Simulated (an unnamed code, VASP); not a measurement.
# SrSe2O5 (P-1) in two plane-wave programs, part 2 of 2

One calculation is typed for both programs; each brings its own data sets. How far apart do they land? The structure shown is the start of the unnamed-code relaxation below; VASP solves that cell, so the two are compared at the walk's first step.

VASP 6.6.1 and the unnamed code.

So far: Starting point; the unnamed code: relaxation, r2SCAN.

## Step 3: VASP: single point, r2SCAN, start cell

Level of this step: r2SCAN; plane waves and PAW (Sr_sv, Se, O) (VASP).

The same cell, functional, mesh and smearing now go to VASP, with its own data sets.

Lines of VASP's logs that name or quote its potential files are left out.

INCAR reads:

```
SYSTEM = SrSe2O5
PREC = Accurate
ENCUT = 580
EDIFF = 1E-06
NELM = 120
ISMEAR = -1
SIGMA = 0.01
LREAL = Auto
ALGO = Normal
METAGGA = R2SCAN
LASPH = .TRUE.
NBANDS = 128
LORBIT = 11
LWAVE = .FALSE.
LCHARG = .FALSE.
ISIF = 2
GGA_COMPAT = .FALSE.
EFERMI = MIDGAP
LMIXTAU = .TRUE.
KPAR = 4
```

POSCAR reads:

```
SrSe2O5
1.0
    6.9280770000      0.0000000000      0.0000000000
    1.2567560000      6.8654430000      0.0000000000
    1.6342000000      0.6507110000     10.7569920000
Sr Se O
4 8 20
Direct
    0.1949166423      0.3591394659      0.8922055534
    0.8050833578      0.6408605341      0.1077944466
    0.6845446411      0.6089346183      0.7571657579
    0.3154553589      0.3910653817      0.2428342421
    0.5843766742      0.1662017663      0.6196994476
    0.4156233258      0.8337982337      0.3803005524
    0.1264699864      0.2690738759      0.5666396331
    0.8735300136      0.7309261241      0.4333603669
    0.1179647012      0.8378735283      0.7855515743
    0.8820352988      0.1621264717      0.2144484257
    0.3007418942      0.8405243955      0.0417638128
    0.6992581058      0.1594756044      0.9582361872
    0.7019027662      0.9478110552      0.6624849214
    0.2980972338      0.0521889448      0.3375150786
    0.5396839795      0.2890664619      0.7511778386
    0.4603160205      0.7109335381      0.2488221614
    0.0310532636      0.3703084323      0.7012246082
    0.9689467364      0.6296915678      0.2987753918
    0.2411028787      0.4332448962      0.4795444674
    0.7588971213      0.5667551038      0.5204555326
    0.3390385045      0.0980092787      0.6226241499
    0.6609614955      0.9019907212      0.3773758501
    0.3157889550      0.6636909294      0.7650873497
    0.6842110451      0.3363090706      0.2349126503
    0.8161209732      0.0258925712      0.0951621048
    0.1838790267      0.9741074288      0.9048378952
    0.4674887110      0.2230647825      0.0274952329
    0.5325112890      0.7769352175      0.9725047671
    0.7930424933      0.3676616333      0.9461158844
    0.2069575067      0.6323383667      0.0538841156
    0.0504909296      0.2861734965      0.1308540529
    0.9495090704      0.7138265035      0.8691459471
```

KPOINTS reads:

```
Automatic mesh
0
Gamma
4 4 3
0 0 0
```

PAW data sets: Sr_sv, Se and O (PBE family, release 64).

On the command line:

```sh
> mpirun -np 4 vasp_std
```

Numbers of over 12 decimals in the logs are rounded to 6 here.

The program printed:

```text
[banner, memory and clock lines left out]
running    4 mpi-ranks, on    1 nodes
[...]
|                                                                             |
|               ----> ADVICE to this user running VASP <----                  |
|                                                                             |
|     You enforced a specific xc type in the INCAR file but a different       |
|     [... a line on the potential file left out ...]
|     I HOPE YOU KNOW WHAT YOU ARE DOING!                                     |
|                                                                             |

 LDA part: xc-table for (None), standard interpolation
 POSCAR, INCAR and KPOINTS ok, starting setup
[...]
entering main loop
       N       E                     dE             d eps       ncg     rms          rms(c)
DAV:   1     0.139656006767E+04    0.13966E+04   -0.11612E+05  6672   0.169E+03
DAV:   2    -0.294345162938E+03   -0.16909E+04   -0.16310E+04  8248   0.368E+02
DAV:   3    -0.442663450893E+03   -0.14832E+03   -0.14706E+03  8144   0.108E+02
DAV:   4    -0.449086409998E+03   -0.64230E+01   -0.63978E+01 10608   0.193E+01
[...]
DAV:  22    -0.345316972388E+03   -0.52757E-05   -0.46955E-06  6656   0.111E-02    0.821E-04
DAV:  23    -0.345316973694E+03   -0.13063E-05   -0.88185E-07  4624   0.525E-03    0.644E-04
DAV:  24    -0.345316973807E+03   -0.11297E-06   -0.30969E-07  3968   0.247E-03
   1 F= -.34531697E+03 E0= -.34531697E+03  d E =0.000000E+00
```

OUTCAR, selected parts (step 3):

```text
  Total        0.3360822      0.2415710      0.3224943     -0.0265648     -0.0729523     -0.0217839
  in kB        1.0524076      0.7564552      1.0098583     -0.0831850     -0.2284428     -0.0682142
  external PRESSURE =       0.9395737 kB  Pullay stress =       0.0000000 kB

 POSITION                                       TOTAL-FORCE (eV/Angst)
 -----------------------------------------------------------------------------------
      3.25979      3.04622      9.59745        -0.006464      0.008271      0.006286
      6.55924      4.46993      1.15954         0.006464     -0.008271     -0.006286
      6.74522      4.67330      8.14483        -0.003111      0.003665     -0.000459
      3.07381      2.84285      2.61217         0.003111     -0.003665      0.000459
      5.27019      1.54429      6.66610         0.007086      0.025494     -0.007580
      4.54884      5.97186      4.09089        -0.007086     -0.025494      0.007580
      2.14036      2.21603      6.09534        -0.022381     -0.006089     -0.011135
      7.67868      5.30012      4.66165         0.022381      0.006089      0.011135
      3.15402      6.26354      8.45017        -0.002753      0.022221     -0.005691
      6.66501      1.25261      2.30682         0.002753     -0.022221      0.005691
      3.20815      5.79775      0.44925         0.001048      0.020922     -0.006103
      6.61089      1.71841     10.30774        -0.001048     -0.020922      0.006103
      7.13664      6.93823      7.12634        -0.001010     -0.010665      0.001827
      2.68240      0.57793      3.63065         0.001010      0.010665     -0.001827
[...]
-----------------------------------------------------------------------------------
    total drift:                               -0.000000      0.000000      0.000000

  FREE ENERGIE OF THE ION-ELECTRON SYSTEM (eV)
  ---------------------------------------------------
  free  energy   TOTEN  =      -345.3169738071 eV

  energy  without entropy=     -345.3169738071  energy(sigma->0) =     -345.31697381

[... 3 further parts left out ...]
[key lines of the parts left out:]
E-fermi :   2.6007
```

The run ends at a pressure of 0.09 GPa, with forces up to 0.028 eV/Å.

## Step 4: Comparison

Known differences besides the potentials themselves: VASP keeps PBE cores, the unnamed code makes them for the functional; the data sets hold 288 valence electrons in the unnamed code (on its PAW soft_1 files) and 208 in VASP; the cutoff is 500 eV in the unnamed code and 580 eV in VASP (PREC = Accurate, projectors in real space). Total energies have different zeros and are not compared.

The largest component of a force difference here is 363 meV/Å.

## Step 5: Results

| Property | Result |
| --- | --- |
| r.m.s. force difference (single point, r2SCAN, start cell) | 163 meV/Å |

The r.m.s. force difference is 163 meV/Å (single point, r2SCAN, start cell), beyond the 12 meV/Å picked in this series as the mark of a large difference. The data sets hold unlike numbers of valence electrons (288 in the unnamed code and 208 in VASP), so part of the differences may come from the potentials. What causes the difference of the single point, r2SCAN, start cell pair stays open here. How closely two codes agree says nothing of how well the functional describes the real material.

[Lines on the potential files, build, host, timing and source positions are cut from VASP's logs without a mark.]

[Logs are printed without paths, hosts, clocks, repeated set-up lines and the standing remarks that a program may print on its own settings, such as how far it seeks lower states.]

[Hosts, paths, dates, database ids (printed as entryN), source tags and the programs' standing remarks are cut or masked in the printed files.]

[VASP runs that did not converge can be left out without a line of their own.]
